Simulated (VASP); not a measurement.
# HgPt (P4/mmm) in VASP: further runs

The runs below take HgPt through single point, with r2SCAN.

Program: VASP 6.6.1. These are calculated values, not measurements. Logs are shortened: lines on timing, memory, paths and dates and some standing lists are left out, and cuts for length are marked.

## (1) The cell of the first run

Symmetry: P4/mmm, No. 123, tetragonal system. Conventional cell: a = 2.974 Å, b = 2.974 Å, c = 3.860 Å, α = 90.00°, β = 90.00°, γ = 90.00°. Within 3.9 Å of Hg (site symmetry 4/mmm) lie 8 Pt at 2.85 Å and 6 Hg at 2.97 to 3.86 Å. Pt (site symmetry 4/mmm) has 8 Hg at 2.85 Å and 6 Pt at 2.97 to 3.86 Å within 3.9 Å.

## (2) Single point, r2SCAN (17.06 Å³/atom)

The input, POSCAR:

```
HgPt
1.0
    2.9735608306      0.0000000000      0.0000000000
    0.0000000000      2.9735608306      0.0000000000
    0.0000000000      0.0000000000      3.8595019334
Hg Pt
1 1
Direct
    0.0000000000      0.0000000000      0.0000000000
    0.5000000000      0.5000000000      0.5000000000
```

The input, INCAR.step1:

```
PREC = Accurate
ENCUT = 520
ISMEAR = 0
SIGMA = 0.1
LREAL = False
LASPH = True
NELM = 100
NBANDS = 18
GGA = PE
ALGO = Normal
EDIFF = 1E-4
LWAVE = True
LCHARG = False
```

The input, INCAR.step2:

```
PREC = Accurate
ENCUT = 520
EDIFF = 1E-6
ISMEAR = 0
SIGMA = 0.1
LREAL = False
LASPH = True
NELM = 100
ALGO = Normal
ISIF = 2
LWAVE = False
LCHARG = False
METAGGA = R2SCAN
LMIXTAU = True
NBANDS = 18
ISTART = 1
```

The input, KPOINTS:

```
regular mesh
0
Gamma
  14 14 12
```

Potentials or basis: VASP PAW PBE potentials, release 64 (Hg, Pt).

Command:

```console
cat potpaw_PBE.64/Hg/POTCAR potpaw_PBE.64/Pt/POTCAR > POTCAR
cp INCAR.step1 INCAR
mpirun -np 1 vasp_std > vasp.out
cp INCAR.step2 INCAR
mpirun -np 1 vasp_std > vasp.out
```

OUTCAR:

```text
PREC = Accurate
   ENCUT = 520
   EDIFF = 1E-6
   ISMEAR = 0
   LREAL = False
   LASPH = True
   NELM = 100
   ISIF = 2
   METAGGA = R2SCAN
   ISTART = 1

 ion  position               nearest neighbor table
   1  0.000  0.000  0.000-   2 2.85   2 2.85   2 2.85   2 2.85   2 2.85   2 2.85   2 2.85   2 2.85

   2  0.500  0.500  0.500-   1 2.85   1 2.85   1 2.85   1 2.85   1 2.85   1 2.85   1 2.85   1 2.85

  LATTYP: Found a simple tetragonal cell.
 ALAT       =     2.9735608306
 C/A-ratio  =     1.2979394582

  Lattice vectors:

 A1 = (   2.9735608306,   0.0000000000,   0.0000000000)
 A2 = (   0.0000000000,   2.9735608306,   0.0000000000)
 A3 = (   0.0000000000,   0.0000000000,   3.8595019334)

Analysis of symmetry for initial positions (statically):
=====================================================================
 Subroutine PRICEL returns:
 Original cell was already a primitive cell.

 Routine SETGRP: Setting up the symmetry group for a
 simple tetragonal supercell.

 Subroutine GETGRP returns: Found 16 space group operations
 (whereof 16 operations were pure point group operations)
 out of a pool of 16 trial point group operations.

The static configuration has the point symmetry D_4h.

Analysis of symmetry for dynamics (positions and initial velocities):
=====================================================================
 Subroutine PRICEL returns:
 Original cell was already a primitive cell.

 Routine SETGRP: Setting up the symmetry group for a
 simple tetragonal supercell.

 Subroutine GETGRP returns: Found 16 space group operations
 (whereof 16 operations were pure point group operations)
 out of a pool of 16 trial point group operations.

The dynamic configuration has the point symmetry D_4h.

 Subroutine INISYM returns: Found 16 space group operations
 (whereof 16 operations are pure point group operations),
 and found     1 'primitive' translations

----------------------------------------------------------------------------------------

                                     Primitive cell

  volume of cell :      34.1260

  direct lattice vectors                    reciprocal lattice vectors
     2.973560831  0.000000000  0.000000000     0.336297139  0.000000000  0.000000000
     0.000000000  2.973560831  0.000000000     0.000000000  0.336297139  0.000000000
     0.000000000  0.000000000  3.859501933     0.000000000  0.000000000  0.259100790

  length of vectors
     2.973560831  2.973560831  3.859501933     0.336297139  0.336297139  0.259100790

  position of ions in fractional coordinates (direct lattice)
     0.000000000  0.000000000  0.000000000
     0.500000000  0.500000000  0.500000000

  ion indices of the primitive-cell ions
   primitive index   ion index
                 1           1
                 2           2

----------------------------------------------------------------------------------------

 KPOINTS: regular mesh

Automatic generation of k-mesh.
 Grid dimensions read from file:
 generate k-points for:   14   14   12

 Generating k-lattice:

  Cartesian coordinates                     Fractional coordinates (reciprocal lattice)
     0.024021224  0.000000000  0.000000000     0.071428571  0.000000000  0.000000000
     0.000000000  0.024021224  0.000000000     0.000000000  0.071428571  0.000000000
     0.000000000  0.000000000  0.021591733     0.000000000  0.000000000  0.083333333

  Length of vectors
     0.024021224  0.024021224  0.021591733

  Shift w.r.t. Gamma in fractional coordinates (k-lattice)
     0.000000000  0.000000000  0.000000000

 Subroutine IBZKPT returns following result:
 ===========================================

 Found    252 irreducible k-points:

 Following reciprocal coordinates:
            Coordinates               Weight
  0.000000  0.000000  0.000000      1.000000
  0.071429  0.000000  0.000000      4.000000
  0.142857  0.000000  0.000000      4.000000
  0.214286  0.000000  0.000000      4.000000
  0.285714  0.000000  0.000000      4.000000
  0.357143  0.000000  0.000000      4.000000
[... 16 lines left out ...]
  0.285714  0.214286  0.000000      8.000000
  0.357143  0.214286  0.000000      8.000000
 [... further k-points ...]
   k-points           NKPTS =    252   k-points in BZ     NKDIM =    252   number of bands    NBANDS=     18
   number of dos      NEDOS =    301   number of ions     NIONS =      2
   total plane-waves  NPLWV =  17280
   dimension x,y,z NGX =    24 NGY =   24 NGZ =   30
   dimension x,y,z NGXF=    48 NGYF=   48 NGZF=   60
   ions per type =               1   1
   NGX,Y,Z   is equivalent  to a cutoff of  13.42, 13.42, 12.92 a.u.
   NGXF,Y,Z  is equivalent  to a cutoff of  26.84, 26.84, 25.84 a.u.
 SYSTEM =  unknown system
   PREC   = accura    normal or accurate (medium, high low for compatibility)
   ISTART =      1    job   : 0-new  1-cont  2-samecut
   ICHARG =      0    charge: 1-file 2-atom 10-const
   ISPIN  =      1    spin polarized calculation?
   LNONCOLLINEAR =      F non collinear calculations
   LSORBIT =      F    spin-orbit coupling
   LASPH  =      T    aspherical Exc in radial PAW
   ENCUT  =  520.0 eV  38.22 Ry    6.18 a.u.   5.53  5.53  7.18*2*pi/ulx,y,z
   NELM   =    100;   NELMIN=  2; NELMDL=  0     # of ELM steps
   EDIFF  = 0.1E-05   stopping-criterion for ELM
   LREAL  =      F    real-space projection
   EDIFFG = 0.1E-04   stopping-criterion for IOM
   NSW    =      0    number of steps for IOM
   IBRION =     -1    ionic relax: 0-MD 1-quasi-New 2-CG
   NFREE  =      0    steps in history (QN), initial steepest desc. (CG)
   ISIF   =      2    stress and relaxation
   ISYM   =      2    0-nonsym 1-usesym 2-fastsym
   POTIM  = 0.5000    time-step for ionic-motion
   TEBEG  =    0.0;   TEEND  =   0.0 temperature during run
   PSTRESS=    0.0 pullay stress
   NELECT =      22.0000    total number of electrons
   NUPDOWN=      -1.0000    fix difference up-down
   EMIN   =  10.00;   EMAX   =-10.00  energy-range for DOS
   EFERMI =   0.00;   METHOD = LEGACY
   ISMEAR =     0;   SIGMA  =   0.10  broadening in eV -4-tet -1-fermi 0-gaus
   EFERMI_NEDOS =   21; number of points for ismear=-14 and -15
   IALGO  =     38    algorithm
   IMIX   =      4    mixing-type and parameters
     AMIX     =   0.40;   BMIX     =  1.00
     AMIX_MAG =   1.60;   BMIX_MAG =  1.00
  volume/ion in A,a.u.               =      17.06       115.15
  Fermi-wavevector in a.u.,A,eV,Ry     =   1.414232  2.672512 27.212373  2.000053
  Thomas-Fermi vector in A             =   2.535796
   LORBIT       =      0    0 simple, 1 ext, 2 COOP (PROOUT), +10 PAW based schemes
   METAGGA = R2SCAN    functional components
   LHFCALC =     F    Hartree Fock is set to
   AEXX    =    0.0000 exact exchange contribution
   IVDW    =     0    specifies the selected vdW correction
   LEPSILON=     F    determine dielectric tensor
   LRPA    =     F    only Hartree local field effects (RPA)
 non-spin polarized calculation
 Gauss-broadening in eV      SIGMA  =   0.10
  energy-cutoff  :      520.00
  volume of cell :       34.13
 maximum number of plane-waves:       942
 NGX is ok and might be reduce to    24
   NGX = 11   NGY = 11   NGZ = 15

 number of electron      21.9999997 magnetization

 Free energy of the ion-electron system (eV)
  ---------------------------------------------------
  ext. energy  EPLUGINS =         0.00000000
  ---------------------------------------------------
  free energy    TOTEN  =      -100.78777490 eV

  energy without entropy =     -100.78528440  energy(sigma->0) =     -100.78652965

 E-fermi :   7.2023     XC(G=0): -13.6864

 val. band max:        7.2020979162   @ k =   0.5000   0.5000   0.2500
 cond. band min:       7.2038288262   @ k =   0.5000   0.5000   0.3333
 fundamental gap:      0.0017309100
 Fermi energy:         7.2022980662

 k-point     1 :       0.0000    0.0000    0.0000
  band No.  band energies     occupation
      1      -3.6342      2.00000
      2      -1.9727      2.00000
      3      -1.7215      2.00000
      4      -0.2265      2.00000
      5      -0.2265      2.00000
      6       0.3927      2.00000
[... 10 lines left out ...]
     17      23.7710      0.00000
     18      25.7369      0.00000

 k-point     2 :       0.0714    0.0000    0.0000
  band No.  band energies     occupation
      1      -3.5170      2.00000
      2      -1.9210      2.00000
      3      -1.6689      2.00000
      4      -0.2677      2.00000
      5      -0.2078      2.00000
      6       0.3564      2.00000
[... 10 lines left out ...]
     17      24.1060      0.00000
     18      25.5147      0.00000

 k-point     3 :       0.1429    0.0000    0.0000
  band No.  band energies     occupation
      1      -3.1780      2.00000
      2      -1.7874      2.00000
      3      -1.4976      2.00000
      4      -0.3814      2.00000
      5      -0.1546      2.00000
      6       0.2560      2.00000
[... 10 lines left out ...]
     17      23.9307      0.00000
     18      24.9274      0.00000

 k-point     4 :       0.2143    0.0000    0.0000
  band No.  band energies     occupation
      1      -2.6672      2.00000
      2      -1.5968      2.00000
      3      -1.1943      2.00000
      4      -0.5413      2.00000
      5      -0.0755      2.00000
      6       0.1143      2.00000
[... 375 lines left out ...]
      4      -0.7513      2.00000
      5      -0.3777      2.00000
      6      -0.0384      2.00000
[... 10 lines left out ...]
     17      23.9064      0.00000
     18      24.0559      0.00000

 k-point    23 :       0.2857    0.2143    0.0000
  band No.  band energies     occupation
      1      -1.4943      2.00000
      2      -0.9952      2.00000
      3      -0.9105      2.00000
      4      -0.7426      2.00000
      5      -0.5007      2.00000
      6       0.2220      2.00000
[... 10 lines left out ...]
     17      22.5690      0.00000
     18      22.7914      0.00000

 k-point    24 :       0.3571    0.2143    0.0000
  band No.  band energies     occupation
      1      -1.3506      2.00000
      2      -1.0653      2.00000
      3      -0.9103      2.00000
      4      -0.6095      2.00000
      5      -0.5949      2.00000
      6       0.9821      2.00000
[... 10 lines left out ...]
     17      21.0846      0.00000
     18      21.5076      0.00000

 [... further k-points ...]
[... 5 lines left out ...]
  --------------------------------------------------------------------------------------
  -------------------------------------------------------------------------------------
  Total        1.5131300      1.5131300      1.6110567      0.0000000      0.0000000      0.0000000
  in kB       71.0398306     71.0398306     75.6373840      0.0000000      0.0000000      0.0000000
  external PRESSURE =      72.5723484 kB  Pullay stress =       0.0000000 kB

 VOLUME and BASIS-vectors are now :
 -----------------------------------------------------------------------------
  energy-cutoff  :      520.00
  volume of cell :       34.13
      direct lattice vectors                 reciprocal lattice vectors
     2.973560831  0.000000000  0.000000000     0.336297139  0.000000000  0.000000000
     0.000000000  2.973560831  0.000000000     0.000000000  0.336297139  0.000000000
     0.000000000  0.000000000  3.859501933     0.000000000  0.000000000  0.259100790

 POSITION                                       TOTAL-FORCE (eV/Angst)
 -----------------------------------------------------------------------------------
      0.00000      0.00000      0.00000         0.000000      0.000000      0.000000
      1.48678      1.48678      1.92975         0.000000      0.000000      0.000000
 -----------------------------------------------------------------------------------
    total drift:                                0.000000      0.000000     -0.000000

  FREE ENERGIE OF THE ION-ELECTRON SYSTEM (eV)
  ---------------------------------------------------
  free  energy   TOTEN  =      -100.7877748952 eV

  energy  without entropy=     -100.7852843965  energy(sigma->0) =     -100.78652965
```

Wall time 4.4 min (1 thread of Intel Xeon Platinum 8259CL at 2.50GHz (Skylake/Cascade Lake), shared host); peak memory 0.29 GiB.

What came out:

```yaml
Free_energy: -100.7878 eV
Pressure: 7.3 GPa
Band_gap_on_the_k_mesh: zero (bands 11 and 12 overlap by 4.18 eV)
```

Levels at points of the mesh, in eV from the Fermi level:
```csv
k point,band 9,band 10,band 11,band 12,band 13,band 14
"(0.00, 0.00, 0.00)",-1.27,-1.27,-1.00,1.64,6.87,8.95
"(0.50, 0.00, 0.00)",-3.64,-2.51,-1.79,0.88,9.11,10.29
"(0.50, 0.50, 0.00)",-1.60,0.00,0.01,0.01,4.20,5.57
"(0.00, 0.00, 0.50)",-2.52,-2.30,-2.30,-1.16,14.25,14.25
"(0.50, 0.00, 0.50)",-1.70,-1.27,-1.17,-1.08,2.73,3.26
"(0.50, 0.50, 0.50)",-1.80,0.00,1.85,5.47,6.20,6.20
```

Caveat: the cell stands under pressure; the PAW data sets were made with another functional, which shifts forces and pressure a little; spin-orbit coupling is left out, which moves the levels of the heavy elements.

[end of part 1 of 2]

The gap in the log of VASP goes by the Fermi energy; the results here count the filled bands.